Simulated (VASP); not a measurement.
# RbYO3 (Pm-3m) in VASP: single point with r2SCAN

Aim: the single point of RbYO3 with r2SCAN.

All numbers are computed with VASP 6.6.1; they aren't measurements. Logs are shortened: lines on timing, memory, paths and dates and some standing lists are left out, and cuts for length are marked.

## 1. The cell of the first run

Symmetry: Pm-3m, No. 221, cubic system. Conventional cell: a = 4.543 Å, b = 4.543 Å, c = 4.543 Å, α = 90.00°, β = 90.00°, γ = 90.00°. Within 4.2 Å of Rb (site symmetry m-3m) lie 12 O at 3.21 Å and 8 Y at 3.93 Å. Y (site symmetry m-3m) has 6 O at 2.27 Å within 3.0 Å. Within 3.0 Å of O (site symmetry 4/mmm) lie 2 Y at 2.27 Å.

## 2. Single point, r2SCAN

POSCAR

```
RbYO3
1.0
    4.5430950000      0.0000000000      0.0000000000
    0.0000000000      4.5430950000      0.0000000000
    0.0000000000      0.0000000000      4.5430950000
Rb Y O
1 1 3
Direct
    0.0000000000      0.0000000000      0.0000000000
    0.5000000000      0.5000000000      0.5000000000
    0.5000000000      0.5000000000      0.0000000000
    0.5000000000      0.0000000000      0.5000000000
    0.0000000000      0.5000000000      0.5000000000
```

INCAR.step1

```
SYSTEM = RbYO3
PREC     = Accurate       ! precision mode
ENCUT    = 660            ! plane-wave cutoff, eV
ISMEAR   = -1             ! smearing method
SIGMA    = 0.1            ! smearing width, eV
LREAL    = .FALSE.        ! projectors in reciprocal space
LASPH    = .TRUE.         ! aspherical terms in the spheres
NELM     = 120            ! most SCF steps
NBANDS   = 27             ! bands
GGA      = PE             ! functional
ALGO     = Normal         ! electronic algorithm
EDIFF    = 1E-5           ! SCF threshold, eV
LWAVE    = .TRUE.         ! write WAVECAR
LCHARG   = .FALSE.        ! write CHGCAR
GGA_COMPAT= .FALSE.
```

INCAR.step2

```
SYSTEM = RbYO3
PREC     = Accurate       ! precision mode
ENCUT    = 660            ! plane-wave cutoff, eV
EDIFF    = 1E-6           ! SCF threshold, eV
ISMEAR   = -1             ! smearing method
SIGMA    = 0.1            ! smearing width, eV
LREAL    = .FALSE.        ! projectors in reciprocal space
LASPH    = .TRUE.         ! aspherical terms in the spheres
NELM     = 120            ! most SCF steps
ALGO     = Normal         ! electronic algorithm
ISIF     = 2              ! what is computed and relaxed
LWAVE    = .FALSE.        ! write WAVECAR
LCHARG   = .FALSE.        ! write CHGCAR
METAGGA  = R2SCAN         ! meta-GGA
LMIXTAU  = .TRUE.       
NBANDS   = 27             ! bands
ISTART   = 1            
GGA_COMPAT= .FALSE.
```

KPOINTS

```
regular mesh
0
G
  3 3 3
  0 0 0
```

Potentials or basis: VASP PAW PBE potentials, release 64 (Rb_sv, Y_sv, O).

Launch:

```console
$ cat potpaw_PBE.64/Rb_sv/POTCAR potpaw_PBE.64/Y_sv/POTCAR potpaw_PBE.64/O/POTCAR > POTCAR
$ cp INCAR.step1 INCAR
$ mpirun -np 1 vasp_std > vasp.out
$ cp INCAR.step2 INCAR
$ mpirun -np 1 vasp_std > vasp.out
```

OUTCAR:

```text
SYSTEM = RbYO3
   PREC = Accurate
   ENCUT = 660
   EDIFF = 1E-6
   ISMEAR = -1
   LREAL = .FALSE.
   LASPH = .TRUE.
   NELM = 120
   ISIF = 2
   METAGGA = R2SCAN
   ISTART = 1

 ion  position               nearest neighbor table
   1  0.000  0.000  0.000-   3 3.21   4 3.21   5 3.21   4 3.21   5 3.21   3 3.21   5 3.21   5 3.21
                             3 3.21   4 3.21   4 3.21   3 3.21   2 3.93   2 3.93   2 3.93   2 3.93
   2  0.500  0.500  0.500-   3 2.27   4 2.27   5 2.27   3 2.27   4 2.27   5 2.27   1 3.93   1 3.93
                             1 3.93   1 3.93   1 3.93   1 3.93   1 3.93   1 3.93
   3  0.500  0.500  0.000-   2 2.27   2 2.27   1 3.21   1 3.21   1 3.21   1 3.21
   4  0.500  0.000  0.500-   2 2.27   2 2.27   1 3.21   1 3.21   1 3.21   1 3.21
   5  0.000  0.500  0.500-   2 2.27   2 2.27   1 3.21   1 3.21   1 3.21   1 3.21

  LATTYP: Found a simple cubic cell.
 ALAT       =     4.5430950000

  Lattice vectors:

 A1 = (   4.5430950000,   0.0000000000,   0.0000000000)
 A2 = (   0.0000000000,   4.5430950000,   0.0000000000)
 A3 = (   0.0000000000,   0.0000000000,   4.5430950000)

Analysis of symmetry for initial positions (statically):
=====================================================================
 Subroutine PRICEL returns:
 Original cell was already a primitive cell.

 Routine SETGRP: Setting up the symmetry group for a
 simple cubic supercell.

 Subroutine GETGRP returns: Found 48 space group operations
 (whereof 48 operations were pure point group operations)
 out of a pool of 48 trial point group operations.

The static configuration has the point symmetry O_h .

Analysis of symmetry for dynamics (positions and initial velocities):
=====================================================================
 Subroutine PRICEL returns:
 Original cell was already a primitive cell.

 Routine SETGRP: Setting up the symmetry group for a
 simple cubic supercell.

 Subroutine GETGRP returns: Found 48 space group operations
 (whereof 48 operations were pure point group operations)
 out of a pool of 48 trial point group operations.

The dynamic configuration has the point symmetry O_h .

 Subroutine INISYM returns: Found 48 space group operations
 (whereof 48 operations are pure point group operations),
 and found     1 'primitive' translations

----------------------------------------------------------------------------------------

                                     Primitive cell

  volume of cell :      93.7682
[... 74 lines left out ...]
   EDIFF  = 0.1E-05   stopping-criterion for ELM
   LREAL  =      F    real-space projection
   EDIFFG = 0.1E-04   stopping-criterion for IOM
   NSW    =      0    number of steps for IOM
   IBRION =     -1    ionic relax: 0-MD 1-quasi-New 2-CG
   NFREE  =      0    steps in history (QN), initial steepest desc. (CG)
   ISIF   =      2    stress and relaxation
   ISYM   =      2    0-nonsym 1-usesym 2-fastsym
   POTIM  = 0.5000    time-step for ionic-motion
   TEBEG  =    0.0;   TEEND  =   0.0 temperature during run
   PSTRESS=    0.0 pullay stress
   NELECT =      38.0000    total number of electrons
   NUPDOWN=      -1.0000    fix difference up-down
   EMIN   =  10.00;   EMAX   =-10.00  energy-range for DOS
   EFERMI =   0.00;   METHOD = LEGACY
   ISMEAR =    -1;   SIGMA  =   0.10  broadening in eV -4-tet -1-fermi 0-gaus
   EFERMI_NEDOS =   21; number of points for ismear=-14 and -15
   IALGO  =     38    algorithm
   IMIX   =      4    mixing-type and parameters
     AMIX     =   0.40;   BMIX     =  1.00
     AMIX_MAG =   1.60;   BMIX_MAG =  1.00
  volume/ion in A,a.u.               =      18.75       126.56
  Fermi-wavevector in a.u.,A,eV,Ry     =   1.211484  2.289372 19.969169  1.467693
  Thomas-Fermi vector in A             =   2.346998
   LORBIT       =      0    0 simple, 1 ext, 2 COOP (PROOUT), +10 PAW based schemes
   METAGGA = R2SCAN    functional components
   LHFCALC =     F    Hartree Fock is set to
   AEXX    =    0.0000 exact exchange contribution
   IVDW    =     0    specifies the selected vdW correction
   LEPSILON=     F    determine dielectric tensor
   LRPA    =     F    only Hartree local field effects (RPA)
 non-spin polarized calculation
  energy-cutoff  :      660.00
  volume of cell :       93.77
 maximum number of plane-waves:      3695
 NGX is ok and might be reduce to    40
   NGX = 19   NGY = 19   NGZ = 19

 number of electron      37.9999988 magnetization

 Free energy of the ion-electron system (eV)
  ---------------------------------------------------
  ext. energy  EPLUGINS =         0.00000000
  ---------------------------------------------------
  free energy    TOTEN  =       -61.94490139 eV

  energy without entropy =      -61.66059773  energy(sigma->0) =      -61.80274956

 E-fermi :  -1.1040     XC(G=0):  -9.5842

 val. band max:       -1.1125062110   @ k =   0.3333   0.3333   0.3333
 cond. band min:      -1.1027695842   @ k =   0.0000   0.0000   0.0000
 fundamental gap:      0.0097366268
 Fermi energy:        -1.1040176446

 k-point     1 :       0.0000    0.0000    0.0000
  band No.  band energies     occupation
      1     -41.3871      2.00000
      2     -25.9172      2.00000
      3     -20.8591      2.00000
      4     -20.8591      2.00000
      5     -20.8591      2.00000
      6     -17.6497      2.00000
[... 109 lines left out ...]
     26       8.7511      0.00000
     27      10.1299      0.00000

------------------------ aborting loop because EDIFF is reached ----------------------------------------

  FORCE on cell =-STRESS in cart. coord.  units (eV):
  Direction    XX          YY          ZZ          XY          YZ          ZX
  --------------------------------------------------------------------------------------
  -------------------------------------------------------------------------------------
  Total       -2.1733102     -2.1733102     -2.1733102      0.0000000      0.0000000     -0.0000000
  in kB      -37.1344365    -37.1344365    -37.1344365      0.0000000      0.0000000     -0.0000000
  external PRESSURE =     -37.1344365 kB  Pullay stress =       0.0000000 kB

 VOLUME and BASIS-vectors are now :
 -----------------------------------------------------------------------------
  energy-cutoff  :      660.00
  volume of cell :       93.77
      direct lattice vectors                 reciprocal lattice vectors
     4.543095000  0.000000000  0.000000000     0.220114261  0.000000000  0.000000000
     0.000000000  4.543095000  0.000000000     0.000000000  0.220114261  0.000000000
     0.000000000  0.000000000  4.543095000     0.000000000  0.000000000  0.220114261

 POSITION                                       TOTAL-FORCE (eV/Angst)
 -----------------------------------------------------------------------------------
      0.00000      0.00000      0.00000         0.000000      0.000000      0.000000
      2.27155      2.27155      2.27155         0.000000      0.000000      0.000000
      2.27155      2.27155      0.00000         0.000000      0.000000      0.000000
      2.27155      0.00000      2.27155         0.000000      0.000000      0.000000
      0.00000      2.27155      2.27155         0.000000      0.000000      0.000000
 -----------------------------------------------------------------------------------
    total drift:                                0.000000     -0.000000     -0.000000

  FREE ENERGIE OF THE ION-ELECTRON SYSTEM (eV)
  ---------------------------------------------------
  free  energy   TOTEN  =       -61.9449013935 eV

  energy  without entropy=      -61.6605977350  energy(sigma->0) =      -61.80274956
```

OSZICAR.step1:

```text
N       E                     dE             d eps       ncg     rms          rms(c)
DAV:   1     0.252644680238E+03    0.25264E+03   -0.22737E+04   216   0.162E+03
DAV:   2    -0.176240404581E+02   -0.27027E+03   -0.26383E+03   287   0.329E+02
DAV:   3    -0.344012365754E+02   -0.16777E+02   -0.16554E+02   287   0.763E+01
DAV:   4    -0.352745155165E+02   -0.87328E+00   -0.87176E+00   352   0.123E+01
DAV:   5    -0.352872749170E+02   -0.12759E-01   -0.12758E-01   255   0.166E+00    0.337E+01
DAV:   6    -0.315252899930E+02    0.37620E+01   -0.15715E+01   244   0.234E+01    0.312E+01
DAV:   7    -0.315363381254E+02   -0.11048E-01   -0.12524E+00   290   0.581E+00    0.186E+01
DAV:   8    -0.315280053125E+02    0.83328E-02   -0.18671E-01   252   0.313E+00    0.793E-01
DAV:   9    -0.315231762213E+02    0.48291E-02   -0.54415E-02   309   0.117E+00    0.376E-01
DAV:  10    -0.315232039697E+02   -0.27748E-04   -0.43392E-03   258   0.419E-01    0.105E-01
DAV:  11    -0.315233014589E+02   -0.97489E-04   -0.41641E-04   300   0.114E-01    0.645E-02
DAV:  12    -0.315233554791E+02   -0.54020E-04   -0.20418E-04   292   0.872E-02    0.407E-02
DAV:  13    -0.315233522118E+02    0.32674E-05   -0.27651E-05   248   0.296E-02
   1 F= -.31523352E+02 E0= -.31377298E+02  d E =-.292108E+00
```

It took 98 s on 1 thread of Intel Xeon 8481C, shared host; peak memory 0.28 GiB.

Results:

- Free energy: -61.9449 eV
- Pressure: -3.7 GPa
- Band gap on the k mesh: zero (bands 19 and 20 overlap by 0.08 eV)

Caveat: the k points lie up to 0.46 Å⁻¹ apart; the PAW data sets were made with another functional, which shifts forces and pressure a little.
